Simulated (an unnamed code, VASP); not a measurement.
# Cross-check of AlRu between VASP and the unnamed code

Wanted: the spread between two codes on one cell, functional and k mesh. The cell is taken from a series of runs on this material, whose earlier steps may have relaxed, scaled, displaced or heated it; both programs get it as it stands.

Main program and level: unnamed code; plane waves, with VASP 6.6.1 beside it; PBEsol.

## (1) The structure

It takes space group P4/mmm (No. 123, tetragonal). Conventional cell: a = 2.948 Å, b = 2.948 Å, c = 3.065 Å, α = 90.00°, β = 90.00°, γ = 90.00°. Nearest to Al lie 8 Ru at 2.59 Å. Nearest to Ru lie 8 Al at 2.59 Å. Farther neighbours are not listed.

Structure file:

```xyz
2
Lattice="2.9481 0.0000 0.0000 0.0000 2.9481 0.0000 0.0000 0.0000 3.0653" Properties=species:S:1:pos:R:3 pbc="T T T"
Al    0.0000    0.0000    0.0000
Ru    1.4740    1.4740    1.5326
```

## (2) VASP: zone-centre phonons, PBEsol

Second derivatives magnify differences that forces hide, and they need a tight electronic threshold.

Lines of VASP's logs that name or quote its potential files are left out.

INCAR reads:

```
SYSTEM = AlRu
PREC = Accurate
ENCUT = 500
EDIFF = 1E-08
NELM = 120
ISMEAR = 1
SIGMA = 0.2
LREAL = .FALSE.
ALGO = Normal
GGA = PS
NBANDS = 14
LASPH = .TRUE.
LORBIT = 11
LWAVE = .FALSE.
LCHARG = .FALSE.
ISIF = 2
IBRION = 8
GGA_COMPAT = .FALSE.
KPAR = 2
```

POSCAR reads:

```
AlRu
1.0
    2.9480931411      0.0000000000      0.0000000000
    0.0000000000      2.9480931411      0.0000000000
    0.0000000000      0.0000000000      3.0652866416
Al Ru
1 1
Direct
    0.0000000000      0.0000000000      0.0000000000
    0.5000000000      0.5000000000      0.5000000000
```

KPOINTS reads:

```
Automatic mesh
0
Gamma
16 16 16
0 0 0
```

PAW data sets: Al and Ru_pv (PBE family, release 64).

The run is started by

```console
mpirun -np 2 vasp_std
```

Numbers of over 12 decimals in the logs are rounded to 6 here.

Output:

```text
[banner, memory and clock lines left out]
running    2 mpi-ranks, on    1 nodes
 distrk:  each k-point on    1 cores,    2 groups
 distr:  one band on    1 cores,    1 groups

 POSCAR found type information on POSCAR AlRu
 POSCAR found :  2 types and       2 ions
|                                                                             |
|               ----> ADVICE to this user running VASP <----                  |
|                                                                             |
|     You enforced a specific xc type in the INCAR file but a different       |
|     [... a line on the potential file left out ...]
|     I HOPE YOU KNOW WHAT YOU ARE DOING!                                     |
|                                                                             |

 LDA part: xc-table for (Slater+PW92), standard interpolation
 POSCAR, INCAR and KPOINTS ok, starting setup
 FFT: planning ... GRIDC
 FFT: planning ... GRID_SOFT
 FFT: planning ... GRID
 WAVECAR not read
 entering main loop
       N       E                     dE             d eps       ncg     rms          rms(c)
DAV:   1     0.110484193986E+03    0.11048E+03   -0.92431E+03 11756   0.109E+03
DAV:   2    -0.144273151778E+02   -0.12491E+03   -0.11931E+03 12594   0.313E+02
DAV:   3    -0.162811633607E+02   -0.18538E+01   -0.18417E+01 13950   0.404E+01
DAV:   4    -0.162963477144E+02   -0.15184E-01   -0.15181E-01 14280   0.370E+00
DAV:   5    -0.162966138501E+02   -0.26614E-03   -0.26612E-03 14588   0.427E-01    0.133E+01
DAV:   6    -0.156054847478E+02    0.69113E+00   -0.30846E+00 11670   0.201E+01    0.243E+00
DAV:   7    -0.155213908921E+02    0.84094E-01   -0.25022E-01 12072   0.592E+00    0.212E+00
DAV:   8    -0.155022368930E+02    0.19154E-01   -0.22598E-02 14502   0.123E+00    0.214E-01
DAV:   9    -0.155019792430E+02    0.25765E-03   -0.72305E-04 14006   0.182E-01    0.140E-01
DAV:  10    -0.155019669761E+02    0.12267E-04   -0.42338E-05 14510   0.730E-02    0.136E-02
DAV:  11    -0.155019650632E+02    0.19129E-05   -0.54565E-06 14424   0.268E-02    0.755E-03
DAV:  12    -0.155019647952E+02    0.26800E-06   -0.16023E-07 14428   0.413E-03    0.149E-03
DAV:  13    -0.155019646505E+02    0.14464E-06   -0.69690E-09 10806   0.952E-04    0.159E-04
DAV:  14    -0.155019646465E+02    0.40191E-08   -0.63118E-10 10062   0.266E-04
   1 F= -.15501965E+02 E0= -.15501469E+02  d E =-.148659E-02
 Linear response reoptimize wavefunctions to high precision
DAV:   1    -0.155019646443E+02    0.22533E-08   -0.12206E-10 10242   0.109E-04
DAV:   2    -0.155019646443E+02   -0.36380E-11   -0.33561E-11  9894   0.503E-05
 Linear response DOF=           4
 Linear response progress:
  Degree of freedom:   1/  4
       N       E                     dE             d eps       ncg     rms          rms(c)
RMM:   1    -0.632712552589E-02   -0.63271E-02    0.28682E-03 38219   0.105E+00
RMM:   2    -0.586412789406E-02    0.46300E-03   -0.38684E-04 30845   0.141E-01    0.584E-02
RMM:   3    -0.582588579538E-02    0.38242E-04   -0.14069E-04 30081   0.733E-02    0.284E-02
RMM:   4    -0.589343325902E-02   -0.67547E-04   -0.73875E-05 32089   0.503E-02    0.693E-03
RMM:   5    -0.589852218216E-02   -0.50889E-05   -0.21972E-06 30992   0.139E-02    0.169E-03
RMM:   6    -0.590085174999E-02   -0.23296E-05   -0.15650E-07 35171   0.354E-03    0.778E-04
RMM:   7    -0.589985042947E-02    0.10013E-05   -0.14884E-08 32973   0.103E-03    0.109E-04
RMM:   8    -0.590010181026E-02   -0.25138E-06   -0.23481E-09 35084   0.287E-04    0.650E-05
RMM:   9    -0.590019586732E-02   -0.94057E-07   -0.98812E-10 36602   0.904E-05    0.306E-05
RMM:  10    -0.590020631122E-02   -0.10444E-07    0.40147E-10 37419   0.296E-05    0.231E-06
RMM:  11    -0.590020570390E-02    0.60732E-09    0.99055E-11 36704   0.177E-05    0.186E-06
 first order change of Fermi-energy   0.15539E-03
 force on displaced ion       1 direction 1 :  -7.653   0.000   0.000
 Linear response progress:
  Degree of freedom:   2/  4
       N       E                     dE             d eps       ncg     rms          rms(c)
RMM:   1    -0.697577239773E-02   -0.69758E-02    0.77195E-03 21038   0.117E+00
RMM:   2    -0.659027875142E-02    0.38549E-03   -0.45959E-04 17252   0.155E-01    0.649E-02
RMM:   3    -0.652113581876E-02    0.69143E-04   -0.21513E-04 16685   0.875E-02    0.300E-02
RMM:   4    -0.659378784679E-02   -0.72652E-04   -0.98563E-05 17821   0.564E-02    0.770E-03
RMM:   5    -0.659794691353E-02   -0.41591E-05   -0.31654E-06 17094   0.164E-02    0.208E-03
RMM:   6    -0.660206930012E-02   -0.41224E-05   -0.31230E-07 19270   0.459E-03    0.908E-04
RMM:   7    -0.660046153649E-02    0.16078E-05   -0.28788E-08 18053   0.129E-03    0.129E-04
RMM:   8    -0.660073514964E-02   -0.27361E-06   -0.10051E-08 19177   0.353E-04    0.927E-05
RMM:   9    -0.660083752094E-02   -0.10237E-06   -0.63847E-11 20524   0.105E-04    0.333E-05
RMM:  10    -0.660084932676E-02   -0.11806E-07   -0.18846E-09 19671   0.410E-05    0.332E-06
RMM:  11    -0.660085028951E-02   -0.96274E-09   -0.44988E-10 21611   0.203E-05    0.353E-06
 first order change of Fermi-energy  -0.17202E-03
 force on displaced ion       1 direction 3 :   0.000  -0.000  -8.087
 Linear response progress:
  Degree of freedom:   3/  4
       N       E                     dE             d eps       ncg     rms          rms(c)
RMM:   1    -0.541470107198E+00   -0.54147E+00    0.36809E+00 21423   0.642E+01
RMM:   2    -0.648858313454E+00   -0.10739E+00   -0.11800E-01 30392   0.304E+00    0.158E-01
RMM:   3    -0.648875324446E+00   -0.17011E-04   -0.20574E-03 35561   0.353E-01    0.886E-02
RMM:   4    -0.648184662723E+00    0.69066E-03   -0.23339E-04 35953   0.145E-01    0.222E-02
RMM:   5    -0.648098815244E+00    0.85847E-04   -0.19167E-05 37873   0.367E-02    0.919E-03
RMM:   6    -0.648043452972E+00    0.55362E-04   -0.22525E-06 39401   0.114E-02    0.133E-03
RMM:   7    -0.648041392401E+00    0.20606E-05   -0.50529E-07 38748   0.294E-03    0.440E-04
RMM:   8    -0.648042108084E+00   -0.71568E-06   -0.25246E-07 39452   0.126E-03    0.156E-04
RMM:   9    -0.648042944344E+00   -0.83626E-06   -0.19547E-07 43063   0.532E-04    0.750E-05
RMM:  10    -0.648044304218E+00   -0.13599E-05   -0.97770E-08 40502   0.305E-04    0.229E-05
RMM:  11    -0.648044154094E+00    0.15012E-06   -0.76691E-08 41600   0.203E-04    0.715E-06
RMM:  12    -0.648044131789E+00    0.22305E-07   -0.48275E-08 42087   0.140E-04    0.119E-06
RMM:  13    -0.648044105702E+00    0.26087E-07   -0.34833E-08 45623   0.108E-04    0.710E-07
RMM:  14    -0.648044117430E+00   -0.11728E-07   -0.24277E-08 41397   0.927E-05    0.426E-07
RMM:  15    -0.648044126873E+00   -0.94429E-08   -0.19937E-08 41006   0.854E-05    0.215E-07
 first order change of Fermi-energy   0.81272E-03
 force on displaced ion       2 direction 1 :  -7.637   0.000   0.000
 Linear response progress:
  Degree of freedom:   4/  4
       N       E                     dE             d eps       ncg     rms          rms(c)
RMM:   1    -0.548683721686E+00   -0.54868E+00    0.38021E+00 11969   0.642E+01
RMM:   2    -0.656678711996E+00   -0.10799E+00   -0.11915E-01 16870   0.304E+00    0.167E-01
RMM:   3    -0.656828128275E+00   -0.14942E-03   -0.20778E-03 19694   0.350E-01    0.943E-02
RMM:   4    -0.656267379691E+00    0.56075E-03   -0.24580E-04 19606   0.148E-01    0.220E-02
RMM:   5    -0.656175884455E+00    0.91495E-04   -0.21444E-05 20991   0.382E-02    0.109E-02
RMM:   6    -0.656095145860E+00    0.80739E-04   -0.24172E-06 21270   0.120E-02    0.100E-03
RMM:   7    -0.656094540711E+00    0.60515E-06   -0.39854E-07 21839   0.272E-03    0.381E-04
RMM:   8    -0.656096063195E+00   -0.15225E-05   -0.32999E-07 22034   0.109E-03    0.164E-04
RMM:   9    -0.656097226328E+00   -0.11631E-05   -0.25448E-07 22609   0.570E-04    0.719E-05
RMM:  10    -0.656098486597E+00   -0.12603E-05   -0.14035E-07 23213   0.345E-04    0.142E-05
RMM:  11    -0.656098482636E+00    0.39611E-08   -0.10512E-07 24313   0.205E-04    0.506E-06
RMM:  12    -0.656098434363E+00    0.48273E-07   -0.57355E-08 23242   0.155E-04    0.267E-06
RMM:  13    -0.656098402772E+00    0.31591E-07   -0.44582E-08 23671   0.122E-04    0.133E-06
RMM:  14    -0.656098411896E+00   -0.91242E-08   -0.33359E-08 23870   0.103E-04    0.102E-06
 first order change of Fermi-energy   0.20655E-02
 force on displaced ion       2 direction 3 :   0.000  -0.000  -8.079
 Linear response finished
```

Parts of OUTCAR (step 2):

```text
ion  position               nearest neighbor table
   1  0.000  0.000  0.000-   2 2.59   2 2.59   2 2.59   2 2.59   2 2.59   2 2.59   2 2.59   2 2.59

  LATTYP: Found a simple tetragonal cell.
 ALAT       =     2.9480931411
 C/A-ratio  =     1.0397523059

 Subroutine GETGRP returns: Found 16 space group operations
 (whereof 16 operations were pure point group operations)

The static configuration has the point symmetry D_4h.

 Found    405 irreducible k-points:

   k-points           NKPTS =    405   k-points in BZ     NKDIM =    405   number of bands    NBANDS=     14

   dimension x,y,z NGX =    24 NGY =   24 NGZ =   24
   dimension x,y,z NGXF=    48 NGYF=   48 NGZF=   48

   ENCUT  =  500.0 eV  36.75 Ry    6.06 a.u.   5.38  5.38  5.59*2*pi/ulx,y,z

   NELECT =      17.0000    total number of electrons

 k-points in reciprocal lattice and weights: Automatic mesh
   0.00000000  0.00000000  0.00000000       0.000
   0.06250000  0.00000000  0.00000000       0.001
   0.12500000  0.00000000  0.00000000       0.001
   0.18750000  0.00000000  0.00000000       0.001
   0.25000000  0.00000000  0.00000000       0.001
   0.31250000  0.00000000  0.00000000       0.001
   0.37500000  0.00000000  0.00000000       0.001
   0.43750000  0.00000000  0.00000000       0.001
   0.50000000  0.00000000  0.00000000       0.000
[...]
0.50000000  0.43750000  0.50000000       0.001
   0.50000000  0.50000000  0.50000000       0.000

 average (electrostatic) potential at core
       1 -68.2181       2 -67.9562

  Total        0.0162017      0.0162017     -1.0499261      0.0000000      0.0000000      0.0000000
  in kB        0.9743571      0.9743571    -63.1416363      0.0000000      0.0000000      0.0000000
  external PRESSURE =     -20.3976407 kB  Pullay stress =       0.0000000 kB

  energy-cutoff  :      500.00
  volume of cell :       26.64
      direct lattice vectors                 reciprocal lattice vectors
     2.948093141  0.000000000  0.000000000     0.339202309  0.000000000  0.000000000
     0.000000000  2.948093141  0.000000000     0.000000000  0.339202309  0.000000000
     0.000000000  0.000000000  3.065286642     0.000000000  0.000000000  0.326233764

 POSITION                                       TOTAL-FORCE (eV/Angst)
 -----------------------------------------------------------------------------------
      0.00000      0.00000      0.00000         0.000000      0.000000      0.000000
      1.47405      1.47405      1.53264         0.000000      0.000000      0.000000
 -----------------------------------------------------------------------------------
    total drift:                                0.000000     -0.000000     -0.000000

 Eigenvectors and eigenvalues of the dynamical matrix
 ----------------------------------------------------

   1 f  =    9.632608 THz    60.523461 2PiTHz  321.309216 cm-1    39.837248 meV
             X         Y         Z           dx          dy          dz
      0.000000  0.000000  0.000000     0.000000   -0.000000   -0.888518
      1.474047  1.474047  1.532643    -0.000000    0.000000    0.458843

   2 f  =    9.369641 THz    58.871189 2PiTHz  312.537572 cm-1    38.749703 meV
             X         Y         Z           dx          dy          dz
      0.000000  0.000000  0.000000    -0.000000    0.888619   -0.000000
      1.474047  1.474047  1.532643     0.000000   -0.458645    0.000000

   3 f  =    9.369641 THz    58.871189 2PiTHz  312.537572 cm-1    38.749703 meV
             X         Y         Z           dx          dy          dz
      0.000000  0.000000  0.000000     0.888619    0.000000   -0.000000
      1.474047  1.474047  1.532643    -0.458645   -0.000000    0.000000

   4 f/i=    0.001992 THz     0.012516 2PiTHz    0.066444 cm-1     0.008238 meV
             X         Y         Z           dx          dy          dz
      0.000000  0.000000  0.000000    -0.000000   -0.000000    0.458843
      1.474047  1.474047  1.532643    -0.000000   -0.000000    0.888518

   5 f/i=    0.004017 THz     0.025239 2PiTHz    0.133988 cm-1     0.016612 meV
             X         Y         Z           dx          dy          dz
      0.000000  0.000000  0.000000     0.405302    0.214676    0.000000
      1.474047  1.474047  1.532643     0.785267    0.415933    0.000000

   6 f/i=    0.004017 THz     0.025239 2PiTHz    0.133988 cm-1     0.016612 meV
             X         Y         Z           dx          dy          dz
      0.000000  0.000000  0.000000     0.214676   -0.405302   -0.000000
      1.474047  1.474047  1.532643     0.415933   -0.785267   -0.000000

 ELASTIC MODULI CONTR FROM IONIC RELAXATION (kBar)
 Direction    XX          YY          ZZ          XY          YZ          ZX
 --------------------------------------------------------------------------------
 XX           0.0000      0.0000      0.0000      0.0000      0.0000      0.0000
 YY           0.0000      0.0000      0.0000      0.0000      0.0000      0.0000
 ZZ           0.0000      0.0000      0.0000      0.0000      0.0000      0.0000
 XY           0.0000      0.0000      0.0000      0.0000      0.0000      0.0000
 YZ           0.0000      0.0000      0.0000      0.0000      0.0000      0.0000
 ZX           0.0000      0.0000      0.0000      0.0000      0.0000      0.0000
 --------------------------------------------------------------------------------
```

(Part 1 of 2 ends here.)

[Lines on the potential files, build, host, timing and source positions are cut from VASP's logs without a mark.]

[Logs are printed without paths, hosts, clocks, repeated set-up lines and the standing remarks that a program may print on its own settings, such as how far it seeks lower states.]

[Hosts, paths, dates, database ids (printed as entryN), source tags and the programs' standing remarks are cut or masked in the printed files.]

[VASP runs that did not converge can be left out without a line of their own.]
